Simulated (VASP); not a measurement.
Write the native input for VASP 6.6.1 that does the following.

```
Task                   : single point
Functional             : PBE
Potentials or basis    : VASP PAW PBE potentials, release 64 (Sn_d, Pd)
Cutoff                 : 520 eV
k mesh                 : 2 × 2 × 2
Occupations            : methfessel-paxton, width 0.15 eV
Spin                   : no spin polarisation
Dipole correction      : no
Further INCAR settings : LREAL = Auto; ALGO = Fast; EDIFF = 1e-07; NBANDS = 102
```

The structure of Sn7Pd8 (a cell with a defect) lies in POSCAR:

```
Sn7Pd8
1.0
    6.3845053100      0.0000000000      0.0000000000
    0.0000000000      7.8111538800      0.0000000000
    0.0000000000      0.0000000000      6.1922618800
Sn Pd
7 8
Direct
    0.6082944271      0.1387039632      0.1669050857
    0.9201272009      0.1336770490      0.7129843804
    0.0771943911      0.3690740247      0.2822593802
    0.3947081062      0.3697145191      0.8215926746
    0.6110492216      0.6338934140      0.2177453128
    0.0959209790      0.8558744460      0.3438446308
    0.4396667970      0.8396732545      0.7906781229
    0.2140352202      0.0825803729      0.0169266097
    0.3084848245      0.1347771426      0.5047843681
    0.6918312047      0.3587743940      0.4887272306
    0.8061550191      0.4134715625      0.9562999942
    0.1862131743      0.6333240999      0.0103555052
    0.3131493989      0.5918298463      0.5067053140
    0.6967078550      0.9121562716      0.4751527079
    0.8268758101      0.8716520126      0.9899779949
```

One way to write it, as run:

INCAR

```
SYSTEM = Sn7Pd8
PREC = Accurate
ENCUT = 520
EDIFF = 1E-7
ISMEAR = 1
SIGMA = 0.15
LREAL = Auto
LASPH = .True.
NELM = 100
ALGO = Fast
ISIF = 2
LWAVE = .False.
LCHARG = .False.
GGA = PE
NBANDS = 102
```

KPOINTS

```
regular mesh
0
Gamma
  2 2 2
  0 0 0
```

Potentials or basis: VASP PAW PBE potentials, release 64 (Sn_d, Pd).

Run with:

```bash
$ cat potpaw_PBE.64/Sn_d/POTCAR potpaw_PBE.64/Pd/POTCAR > POTCAR
$ mpirun -np 1 vasp_std > vasp.out
```

Results of the run:

```
Pressure               : 0.2 GPa
Largest force          : 0.304 eV/Å
Band gap on the k mesh : none (metal or under the smearing width)
```

Caveat: the k mesh is coarse (spacing up to 0.51 Å⁻¹), so the values aren't converged.

Wall time 3.9 min on 1 thread of AMD EPYC 9R45 96-Core Processor (Zen 5), with other jobs on the host, peak memory 0.41 GiB.
